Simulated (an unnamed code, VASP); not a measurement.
# Cross-check of BaS between VASP and the unnamed code, part 2 of 2

Aim: how closely do two programs agree when they are given the same cell, functional and k mesh? The cell is taken from a series of VASP runs on this material, whose earlier steps may have relaxed, scaled or displaced it; both programs get it as it stands.

VASP 6.6.1 and the unnamed code.

So far. Step 4 (Comparison): Among the levels compared at these points, filled levels agree within 82 meV and empty ones within 99 meV.

## 5. VASP: band structure, LDA, spin-orbit coupling

Level of this step: LDA, spin-orbit coupling; plane waves and PAW (Ba_sv, S) (VASP).

The same path points are solved in both programs, so levels can be compared one by one.

Input file INCAR:

```
SYSTEM = BaS
PREC = Accurate
ENCUT = 350
EDIFF = 1E-06
NELM = 100
ISMEAR = 0
SIGMA = 0.03
LREAL = .FALSE.
ALGO = Normal
GGA = CA
LNONCOLLINEAR = .TRUE.
MAGMOM = 0 0 0 0 0 0
NBANDS = 28
GGA_COMPAT = .FALSE.
LASPH = .TRUE.
LSORBIT = .TRUE.
LORBIT = 11
LWAVE = .FALSE.
LCHARG = .FALSE.
KPAR = 4
```

Input file POSCAR:

```
BaS
1.0
    0.0000000000      3.1937500000      3.1937500000
    3.1937500000      0.0000000000      3.1937500000
    3.1937500000      3.1937500000      0.0000000000
Ba S
1 1
Direct
    0.0000000000      0.0000000000      0.0000000000
    0.5000000000      0.5000000000      0.5000000000
```

Input file KPOINTS:

```
Automatic mesh
0
Gamma
6 6 6
0 0 0
```

Input file KPOINTS_OPT:

```
Line mode
10
Line-mode
Reciprocal
  0.00000000   0.00000000   0.00000000 GAMMA
  0.50000000   0.00000000   0.50000000 X

  0.50000000   0.00000000   0.50000000 X
  0.50000000   0.25000000   0.75000000 W

  0.50000000   0.25000000   0.75000000 W
  0.37500000   0.37500000   0.75000000 K

  0.37500000   0.37500000   0.75000000 K
  0.00000000   0.00000000   0.00000000 GAMMA

  0.00000000   0.00000000   0.00000000 GAMMA
  0.50000000   0.50000000   0.50000000 L

  0.50000000   0.50000000   0.50000000 L
  0.62500000   0.25000000   0.62500000 U

  0.62500000   0.25000000   0.62500000 U
  0.50000000   0.25000000   0.75000000 W

  0.50000000   0.25000000   0.75000000 W
  0.50000000   0.50000000   0.50000000 L

  0.50000000   0.50000000   0.50000000 L
  0.37500000   0.37500000   0.75000000 K

  0.62500000   0.25000000   0.62500000 U
  0.50000000   0.00000000   0.50000000 X
```

The projector-augmented-wave data sets are Ba_sv and S (LDA family, release 64).

Command:

```console
$ mpirun -np 4 vasp_ncl
```

Numbers of over 12 decimals in the logs are rounded to 6 here.

Log:

```text
[banner, memory and clock lines left out]
running    4 mpi-ranks, on    1 nodes
[...]
LDA part: xc-table for (Slater(with rela. corr.)+CA(PZ))
 , standard interpolation
 POSCAR, INCAR and KPOINTS ok, starting setup
[...]
entering main loop
       N       E                     dE             d eps       ncg     rms          rms(c)
DAV:   1     0.740706470492E+02    0.74071E+02   -0.54374E+03   896   0.733E+02
DAV:   2    -0.703060220993E+01   -0.81101E+02   -0.75578E+02  1240   0.167E+02
DAV:   3    -0.117417861251E+02   -0.47112E+01   -0.46719E+01  1200   0.415E+01
DAV:   4    -0.118911873031E+02   -0.14940E+00   -0.14926E+00  1332   0.639E+00
[...]
DAV:  11    -0.113645240275E+02   -0.47402E-04   -0.87552E-05  1020   0.611E-02    0.254E-02
DAV:  12    -0.113645334964E+02   -0.94689E-05   -0.14027E-05  1024   0.251E-02    0.666E-03
DAV:  13    -0.113645336562E+02   -0.15982E-06   -0.52502E-07   836   0.428E-03
   1 F= -.11364534E+02 E0= -.11364534E+02  d E =-.188298E-22  mag=    -0.0000    -0.0000     0.0000
 Start KPOINTS_OPT (optional k-point list driver)
k-point batch [1-16\100]
       N       E                     dE             ncg
DAV:   1    -0.644979287368E+03   -0.50093E+04      896
DAV:   2    -0.187908938239E+04   -0.12341E+04     1236
DAV:   3    -0.195723034664E+04   -0.78141E+02     1196
DAV:   4    -0.195952252021E+04   -0.22922E+01     1292
DAV:   5    -0.195955587537E+04   -0.33355E-01     1160
DAV:   6    -0.195955671168E+04   -0.83631E-03     1244
DAV:   7    -0.195955674194E+04   -0.30262E-04     1028
DAV:   8    -0.195955674336E+04   -0.14145E-05      808
DAV:   9    -0.195955674341E+04   -0.54829E-07      716
[...]
k-point batch [97-100\100]
       N       E                     dE             ncg
DAV:   1     0.452232502684E+04   -0.18143E+04      224
DAV:   2     0.422079062172E+04   -0.30153E+03      320
DAV:   3     0.420402496348E+04   -0.16766E+02      296
DAV:   4     0.420362685240E+04   -0.39811E+00      344
DAV:   5     0.420362252800E+04   -0.43244E-02      296
DAV:   6     0.420362239657E+04   -0.13143E-03      316
DAV:   7     0.420362239139E+04   -0.51842E-05      268
DAV:   8     0.420362239116E+04   -0.22362E-06      252
```

Hardware: 4 MPI ranks of Intel Xeon Platinum 8259CL at 2.50GHz (Skylake/Cascade Lake), shared host.

From OUTCAR (step 5):

```text
  Total       -0.7482040     -0.7482040     -0.7482040      0.0000000     -0.0000000     -0.0000000
  in kB      -18.3991536    -18.3991536    -18.3991536      0.0000000     -0.0000000     -0.0000000
  external PRESSURE =     -18.3991536 kB  Pullay stress =       0.0000000 kB

 POSITION                                       TOTAL-FORCE (eV/Angst)
 -----------------------------------------------------------------------------------
      0.00000      0.00000      0.00000         0.000000      0.000000      0.000000
      3.19375      3.19375      3.19375        -0.000000     -0.000000     -0.000000
 -----------------------------------------------------------------------------------
    total drift:                                0.000000      0.000000      0.000000

  FREE ENERGIE OF THE ION-ELECTRON SYSTEM (eV)
  ---------------------------------------------------
  free  energy   TOTEN  =       -11.3645336562 eV

  energy  without entropy=      -11.3645336562  energy(sigma->0) =      -11.36453366

 magnetization (x)
# of ion       s       p       d       tot
------------------------------------------
    1        0.000   0.000   0.000   0.000
    2       -0.000   0.000   0.000  -0.000
--------------------------------------------------
tot          0.000   0.000   0.000   0.000

 magnetization (y)
# of ion       s       p       d       tot
------------------------------------------
    1       -0.000   0.000   0.000  -0.000
    2       -0.000   0.000   0.000   0.000
--------------------------------------------------
tot         -0.000   0.000   0.000  -0.000

 magnetization (z)
# of ion       s       p       d       tot
------------------------------------------
    1        0.000   0.000   0.000   0.000
    2        0.000   0.000   0.000   0.000
--------------------------------------------------
tot          0.000   0.000   0.000   0.000

[... 1 part as in an earlier step ...]

[... 2 further parts left out ...]
[key lines of the parts left out:]
E-fermi :   1.4891
```

The run ends at a pressure of -1.84 GPa.

## 6. The unnamed code: band structure, LDA, spin-orbit coupling

The same cell, functional (in two slightly different forms), mesh and smearing now go to the unnamed code, which takes its cutoff from its data sets.

The cell is taken from a series of VASP runs on this material, whose earlier steps may have relaxed, scaled or displaced it; both programs get it as it stands.

Input file input.yaml:

```yaml
crystal:
  lattice:
    - [0.0, 3.19375, 3.19375]
    - [3.19375, 0.0, 3.19375]
    - [3.19375, 3.19375, 0.0]
  atoms:
    - { symbol: Ba, position: [0.0, 0.0, 0.0] }
    - { symbol: S, position: [0.5, 0.5, 0.5] }
hamiltonian:
  xc: lda
  pseudopotentials: { kind: paw_fr }
magnetization:
  noncollinear: true
  spin_orbit: true
kpoints:
  mp_grid: { grid: [6, 6, 6] }
  band_path:
    path:
      - [0.0, 0.0, 0.0]
      - [0.16667, 0.0, 0.16667]
      - [0.33333, 0.0, 0.33333]
      - [0.5, 0.0, 0.5]
      - [0.5, 0.08333, 0.58333]
      - [0.5, 0.19444, 0.69444]
      - [0.5, 0.25, 0.75]
      - [0.45833, 0.29167, 0.75]
      - [0.40278, 0.34722, 0.75]
      - [0.375, 0.375, 0.75]
      - [0.20833, 0.20833, 0.41667]
      - [0.08333, 0.08333, 0.16667]
      - [0.0, 0.0, 0.0]
      - [0.22222, 0.22222, 0.22222]
      - [0.38889, 0.38889, 0.38889]
      - [0.51389, 0.47222, 0.51389]
      - [0.55556, 0.38889, 0.55556]
      - [0.61111, 0.27778, 0.61111]
      - [0.61111, 0.25, 0.63889]
      - [0.56944, 0.25, 0.68056]
      - [0.51389, 0.25, 0.73611]
      - [0.5, 0.27778, 0.72222]
      - [0.5, 0.38889, 0.61111]
      - [0.5, 0.47222, 0.52778]
      - [0.48611, 0.48611, 0.52778]
      - [0.43056, 0.43056, 0.63889]
      - [0.38889, 0.38889, 0.72222]
      - [0.59722, 0.19444, 0.59722]
      - [0.55556, 0.11111, 0.55556]
      - [0.5, 0.0, 0.5]
    npoints: 1
scf:
  occupations: { method: gaussian, width: 0.03 }
  n_extra_bands: 14
output:
  forces: true
  stress: true
  eigenvalues: true
  write_density: true
  write_potential: true
  elf: true
  volumetric_format: npy
```

Command:

```console
$ dft run input.yaml --threads 2 --pin off --max-ram 4608MiB --backend cpu --events-out ev --progress --plain --runs-dir out
```

Log:

```text
[...]
non-collinear run that drives no moment, with spin-orbit: no starting moment large enough to seed its density (crystal.atoms[].spin), no starting occupations that ask for one, no magnetisation constraint and no magnetic field, so the semilocal B_xc is pinned to zero
Crystal: 2 atoms, lattice volume = 65.153 Å³
Basis set: ecut = 420 eV, 1243 PW (Γ)
[...]
k-point 0: bands = [... 12 lower, 5.5811, 5.5811, 5.5811, 5.5811, 8.9189, 8.9189, 9.3202, 9.3202, ... 10 higher]
  k-point 1: bands = [... 12 lower, 5.1790, 5.1790, 5.2448, 5.2448, 9.3127, 9.3127, 9.7172, 9.7172, ... 10 higher]
  k-point 2: bands = [... 12 lower, 4.6828, 4.6828, 4.7263, 4.7263, 9.8085, 9.8085, 10.7775, 10.7775, ... 10 higher]
  k-point 15: bands = [... 12 lower, 5.0259, 5.0259, 5.2201, 5.2201, 8.6107, 8.6107, 10.8829, 10.8829, ... 10 higher]
[key lines of the parts left out:]
SCF converged after 7 iterations
Magnetization: |M| = 0.0000 μB,  M = (+0.0000, +0.0000, +0.0000) μB
Free energy (F): -6658.026199 eV
Fermi energy:    6.561204 eV
P = ⅓ Tr σ = -2.4790 GPa (-24.790 kbar)
```

Wall time 8.8 s (2 threads of Arm Neoverse V1, shared host); peak memory 0.46 GiB; 17 s of CPU time.

## 7. Side by side

What differs besides the data sets and the points named for the pairs above, as far as they apply: spin-orbit coupling enters by fully relativistic files in the unnamed code and inside the spheres in VASP; the two LDA forms differ slightly; VASP's log shows a relativistic correction to its local exchange, the unnamed code's none. Total energies have different zeros and are not compared.

The two programs side by side:

```
                     quantity  unnamed  VASP  difference
               pressure (GPa)   -2.48  -1.84       -0.64
gap over the path points (eV)   1.960  1.850      +0.110
```

Levels at points of the path, from each program's valence-band top (eV; 8 filled, then empty):

```
k (reciprocal lattice)                                                                          unnamed                                                                             VASP
     0.000 0.000 0.000      -10.31 -10.31 -0.14 -0.14 0.00 0.00 0.00 0.00 3.34 3.34 3.74 3.74 3.74 3.74      -10.37 -10.37 -0.15 -0.15 0.00 0.00 0.00 0.00 3.26 3.26 3.62 3.62 3.62 3.62
     0.167 0.000 0.167    -9.65 -9.65 -1.05 -1.05 -0.21 -0.21 -0.10 -0.10 3.11 3.11 4.04 4.04 4.63 4.63    -9.73 -9.73 -1.10 -1.10 -0.23 -0.23 -0.11 -0.11 3.01 3.01 3.96 3.96 4.56 4.56
     0.333 0.000 0.333    -9.73 -9.73 -1.14 -1.14 -0.27 -0.27 -0.12 -0.12 2.27 2.27 5.03 5.03 5.54 5.54    -9.80 -9.80 -1.21 -1.21 -0.30 -0.30 -0.15 -0.15 2.17 2.17 4.97 4.97 5.45 5.45
     0.500 0.000 0.500  -10.21 -10.21 -0.54 -0.54 -0.21 -0.21 -0.07 -0.07 1.96 1.96 5.88 5.88 5.92 5.92  -10.27 -10.27 -0.61 -0.61 -0.25 -0.25 -0.10 -0.10 1.85 1.85 5.78 5.78 5.80 5.80
     0.500 0.083 0.583    -9.98 -9.98 -0.57 -0.57 -0.42 -0.42 -0.21 -0.21 2.26 2.26 5.95 5.95 6.42 6.42  -10.05 -10.05 -0.64 -0.64 -0.46 -0.46 -0.25 -0.25 2.17 2.17 5.85 5.85 6.33 6.33
     0.500 0.194 0.694    -9.61 -9.61 -1.04 -1.04 -0.56 -0.56 -0.39 -0.39 3.36 3.36 4.89 4.89 6.16 6.16    -9.68 -9.68 -1.10 -1.10 -0.63 -0.63 -0.45 -0.45 3.31 3.31 4.89 4.89 6.06 6.06
     0.500 0.250 0.750    -9.55 -9.55 -1.14 -1.14 -0.57 -0.57 -0.42 -0.42 4.07 4.07 4.10 4.10 6.22 6.22    -9.62 -9.62 -1.21 -1.21 -0.64 -0.64 -0.48 -0.48 4.05 4.05 4.08 4.08 6.12 6.12
     0.458 0.292 0.750    -9.56 -9.56 -1.11 -1.11 -0.58 -0.58 -0.44 -0.44 3.58 3.58 4.69 4.69 6.26 6.26    -9.63 -9.63 -1.17 -1.17 -0.65 -0.65 -0.50 -0.50 3.54 3.54 4.69 4.69 6.17 6.17
     0.403 0.347 0.750    -9.59 -9.59 -1.01 -1.01 -0.61 -0.61 -0.51 -0.51 3.17 3.17 5.51 5.51 6.46 6.46    -9.66 -9.66 -1.07 -1.07 -0.67 -0.67 -0.57 -0.57 3.11 3.11 5.53 5.53 6.37 6.37
     0.375 0.375 0.750    -9.60 -9.60 -0.99 -0.99 -0.62 -0.62 -0.52 -0.52 3.12 3.12 5.71 5.71 6.48 6.48    -9.67 -9.67 -1.05 -1.05 -0.68 -0.68 -0.58 -0.58 3.06 3.06 5.75 5.75 6.41 6.41
```

Among the levels compared at these points, filled levels agree within 82 meV and empty ones within 118 meV.

## 8. The unnamed code: band structure, r2SCAN, spin-orbit coupling

The same path points are solved in both programs, so levels can be compared one by one.

The cell is taken from a series of VASP runs on this material, whose earlier steps may have relaxed, scaled or displaced it; both programs get it as it stands.

Changes to input.yaml since step 6:

```diff
@@ -9,3 +9,3 @@
 hamiltonian:
-  xc: lda
+  xc: r2scan
   pseudopotentials: { kind: paw_fr }
@@ -56,5 +56 @@
   eigenvalues: true
-  write_density: true
-  write_potential: true
-  elf: true
-  volumetric_format: npy
```

Log:

```text
[...]
Crystal: 2 atoms, lattice volume = 65.153 Å³
Basis set: ecut = 500 eV, 1639 PW (Γ), exchange–correlation on 144×144×144 points (64 copies of the dense FFT grid, shifted against one another)
Bands: 30, of which v1, the nominal top of the filled ones, is band 16 counted from 1 (15 counted from 0)
[...]
k-point 1: bands = [... 12 lower, 5.2173, 5.2173, 5.2785, 5.2785, 9.9487, 9.9487, 10.3356, 10.3356, ... 10 higher]
  k-point 2: bands = [... 12 lower, 4.7280, 4.7280, 4.7700, 4.7700, 10.4435, 10.4435, 11.4254, 11.4254, ... 10 higher]
  k-point 15: bands = [... 12 lower, 5.0756, 5.0756, 5.2617, 5.2617, 9.1823, 9.1823, 11.5331, 11.5331, ... 10 higher]
[key lines of the parts left out:]
SCF converged after 7 iterations
Magnetization: |M| = 0.0000 μB,  M = (+0.0000, +0.0000, +0.0000) μB
Free energy (F): -6861.415713 eV
Fermi energy:    6.854294 eV
P = ⅓ Tr σ = 0.8044 GPa (8.044 kbar)
```

Wall time 18 s (2 threads); peak memory 0.7 GiB; 35 s of CPU time.

## 9. VASP: band structure, r2SCAN, spin-orbit coupling

The same cell, functional, mesh and smearing now go to VASP, with its own data sets and cutoff.

Changes to INCAR since step 5:

```diff
@@ -9,3 +9,4 @@
 ALGO = Normal
-GGA = CA
+METAGGA = R2SCAN
+LASPH = .TRUE.
 LNONCOLLINEAR = .TRUE.
@@ -14,3 +15,2 @@
 GGA_COMPAT = .FALSE.
-LASPH = .TRUE.
 LSORBIT = .TRUE.
```

POSCAR is that of step 5.

KPOINTS is that of step 5.

KPOINTS_OPT is that of step 5.

PAW data sets: Ba_sv and S (PBE family, release 64).

Command:

```console
$ mpirun -np 4 vasp_ncl
```

Log:

```text
[banner, memory and clock lines left out]
running    4 mpi-ranks, on    1 nodes
[...]
|                                                                             |
|               ----> ADVICE to this user running VASP <----                  |
|                                                                             |
|     You enforced a specific xc type in the INCAR file but a different       |
|     [... a line on the potential file left out ...]
|     I HOPE YOU KNOW WHAT YOU ARE DOING!                                     |
|                                                                             |

 LDA part: xc-table for (None), standard interpolation
 POSCAR, INCAR and KPOINTS ok, starting setup
[...]
entering main loop
       N       E                     dE             d eps       ncg     rms          rms(c)
DAV:   1     0.463998229490E+02    0.46400E+02   -0.55628E+03   896   0.753E+02
DAV:   2    -0.383996602992E+02   -0.84799E+02   -0.78925E+02  1240   0.173E+02
[...]
DAV:  13    -0.393820158156E+02   -0.67383E-06   -0.12173E-06   896   0.104E-02
   1 F= -.39382016E+02 E0= -.39382016E+02  d E =-.934591E-17  mag=     0.0000    -0.0000     0.0000
 Start KPOINTS_OPT (optional k-point list driver)
k-point batch [1-16\100]
       N       E                     dE             ncg
DAV:   1    -0.631729012816E+03   -0.49960E+04      896
DAV:   2    -0.195700837926E+04   -0.13253E+04     1240
DAV:   3    -0.203746129182E+04   -0.80453E+02     1164
DAV:   4    -0.203951242730E+04   -0.20511E+01     1328
DAV:   5    -0.203953736354E+04   -0.24936E-01     1124
DAV:   6    -0.203953789737E+04   -0.53383E-03     1220
DAV:   7    -0.203953791497E+04   -0.17598E-04     1044
DAV:   8    -0.203953791570E+04   -0.73716E-06      804
[...]
k-point batch [97-100\100]
       N       E                     dE             ncg
DAV:   1     0.452518106563E+04   -0.18114E+04      224
DAV:   2     0.420103094733E+04   -0.32415E+03      324
DAV:   3     0.418392357416E+04   -0.17107E+02      272
DAV:   4     0.418355336404E+04   -0.37021E+00      376
DAV:   5     0.418355100763E+04   -0.23564E-02      276
DAV:   6     0.418355095673E+04   -0.50900E-04      324
DAV:   7     0.418355095514E+04   -0.15875E-05      268
DAV:   8     0.418355095508E+04   -0.61359E-07      236
```

OUTCAR, selected parts (step 9):

```text
  Total        0.5764327      0.5764327      0.5764327      0.0000000     -0.0000000      0.0000000
  in kB       14.1751098     14.1751098     14.1751098      0.0000000     -0.0000000      0.0000000
  external PRESSURE =      14.1751098 kB  Pullay stress =       0.0000000 kB

 POSITION                                       TOTAL-FORCE (eV/Angst)
 -----------------------------------------------------------------------------------
      0.00000      0.00000      0.00000         0.000000      0.000000      0.000000
      3.19375      3.19375      3.19375         0.000000      0.000000     -0.000000
 -----------------------------------------------------------------------------------
    total drift:                                0.000000      0.000000      0.000000

  FREE ENERGIE OF THE ION-ELECTRON SYSTEM (eV)
  ---------------------------------------------------
  free  energy   TOTEN  =       -39.3820158156 eV

  energy  without entropy=      -39.3820158156  energy(sigma->0) =      -39.38201582

 magnetization (x)
# of ion       s       p       d       tot
------------------------------------------
    1        0.000  -0.000   0.000   0.000
    2        0.000   0.000   0.000   0.000
--------------------------------------------------
tot          0.000   0.000   0.000   0.000

 magnetization (y)
# of ion       s       p       d       tot
------------------------------------------
    1       -0.000   0.000   0.000  -0.000
    2        0.000   0.000   0.000   0.000
--------------------------------------------------
tot          0.000   0.000   0.000   0.000

 magnetization (z)
# of ion       s       p       d       tot
------------------------------------------
    1       -0.000   0.000  -0.000  -0.000
    2       -0.000   0.000   0.000  -0.000
--------------------------------------------------
tot         -0.000   0.000  -0.000  -0.000

[... 2 parts as in an earlier step ...]

[... 1 further part left out ...]
[key lines of the parts left out:]
E-fermi :   1.4332
```

The run ends at a pressure of 1.42 GPa.

## 10. Side by side

What differs besides the data sets and the points named for the pairs above, as far as they apply: VASP keeps PBE cores, the unnamed code makes them for the functional; the cutoff is 500 eV in the unnamed code and 350 eV in VASP. Total energies have different zeros and are not compared.

Compared:

```
                     quantity  unnamed  VASP  difference
               pressure (GPa)    0.80   1.42       -0.61
gap over the path points (eV)   2.510  2.413      +0.097
```

Levels at points of the path, from each program's valence-band top (eV; 6 filled, then empty):

```
k (reciprocal lattice)                                                            unnamed                                                               VASP
     0.000 0.000 0.000      -0.14 -0.14 0.00 0.00 0.00 0.00 4.28 4.28 4.33 4.33 4.33 4.33      -0.14 -0.14 0.00 0.00 0.00 0.00 4.17 4.17 4.23 4.23 4.23 4.23
     0.167 0.000 0.167  -0.99 -0.99 -0.19 -0.19 -0.09 -0.09 3.69 3.69 4.91 4.91 5.24 5.24  -1.04 -1.04 -0.21 -0.21 -0.10 -0.10 3.61 3.61 4.82 4.82 5.19 5.19
     0.333 0.000 0.333  -1.09 -1.09 -0.25 -0.25 -0.11 -0.11 2.83 2.83 5.91 5.91 6.18 6.18  -1.17 -1.17 -0.28 -0.28 -0.14 -0.14 2.74 2.74 5.85 5.85 6.11 6.11
     0.500 0.000 0.500  -0.52 -0.52 -0.20 -0.20 -0.07 -0.07 2.51 2.51 6.56 6.56 6.77 6.77  -0.59 -0.59 -0.24 -0.24 -0.10 -0.10 2.41 2.41 6.47 6.47 6.67 6.67
     0.500 0.083 0.583  -0.54 -0.54 -0.40 -0.40 -0.20 -0.20 2.81 2.81 6.70 6.70 7.15 7.15  -0.61 -0.61 -0.45 -0.45 -0.23 -0.23 2.72 2.72 6.62 6.62 7.08 7.08
     0.500 0.194 0.694  -1.00 -1.00 -0.53 -0.53 -0.37 -0.37 3.92 3.92 5.50 5.50 6.90 6.90  -1.06 -1.06 -0.60 -0.60 -0.43 -0.43 3.88 3.88 5.52 5.52 6.83 6.83
     0.500 0.250 0.750  -1.10 -1.10 -0.53 -0.53 -0.40 -0.40 4.66 4.66 4.69 4.69 6.96 6.96  -1.16 -1.16 -0.60 -0.60 -0.46 -0.46 4.64 4.64 4.68 4.68 6.88 6.88
     0.458 0.292 0.750  -1.06 -1.06 -0.54 -0.54 -0.42 -0.42 4.15 4.15 5.30 5.30 7.00 7.00  -1.12 -1.12 -0.61 -0.61 -0.48 -0.48 4.12 4.12 5.31 5.31 6.93 6.93
     0.403 0.347 0.750  -0.95 -0.95 -0.58 -0.58 -0.48 -0.48 3.74 3.74 6.15 6.15 7.21 7.21  -1.02 -1.02 -0.64 -0.64 -0.55 -0.55 3.69 3.69 6.18 6.18 7.14 7.14
     0.375 0.375 0.750  -0.93 -0.93 -0.60 -0.60 -0.50 -0.50 3.68 3.68 6.36 6.36 7.20 7.20  -0.99 -0.99 -0.65 -0.65 -0.56 -0.56 3.63 3.63 6.40 6.40 7.16 7.16
```

Among the levels compared at these points, filled levels agree within 85 meV and empty ones within 100 meV.

## 11. Summary of results

```yaml
difference_in_gap_over_the_path_points_band_structure_pbe: 0.099 eV
difference_in_pressure_band_structure_pbe: -0.61 GPa
difference_in_gap_over_the_path_points_band_structure_lda_spin_orbit_coupling: 0.11 eV
difference_in_pressure_band_structure_lda_spin_orbit_coupling: -0.64 GPa
difference_in_gap_over_the_path_points_band_structure_r2scan_spin_orbit_coupling: 0.097 eV
difference_in_pressure_band_structure_r2scan_spin_orbit_coupling: -0.61 GPa
```

**Reading.** The difference in gap over the path points is 0.11 eV (band structure, LDA, spin-orbit coupling), beyond the 0.08 eV picked in this series as the mark of a large difference. 1 further run of this series is not shown here. Such differences can come from data sets, numerical settings and the points named under the comparisons, not from the functional's error against experiment.

[Lines on the potential files, build, host, timing and source positions are cut from VASP's logs without a mark.]

[Logs are printed without paths, hosts, clocks, repeated set-up lines and the standing remarks that a program may print on its own settings, such as how far it seeks lower states.]

[Hosts, paths, dates, database ids (printed as entryN), source tags and the programs' standing remarks are cut or masked in the printed files.]
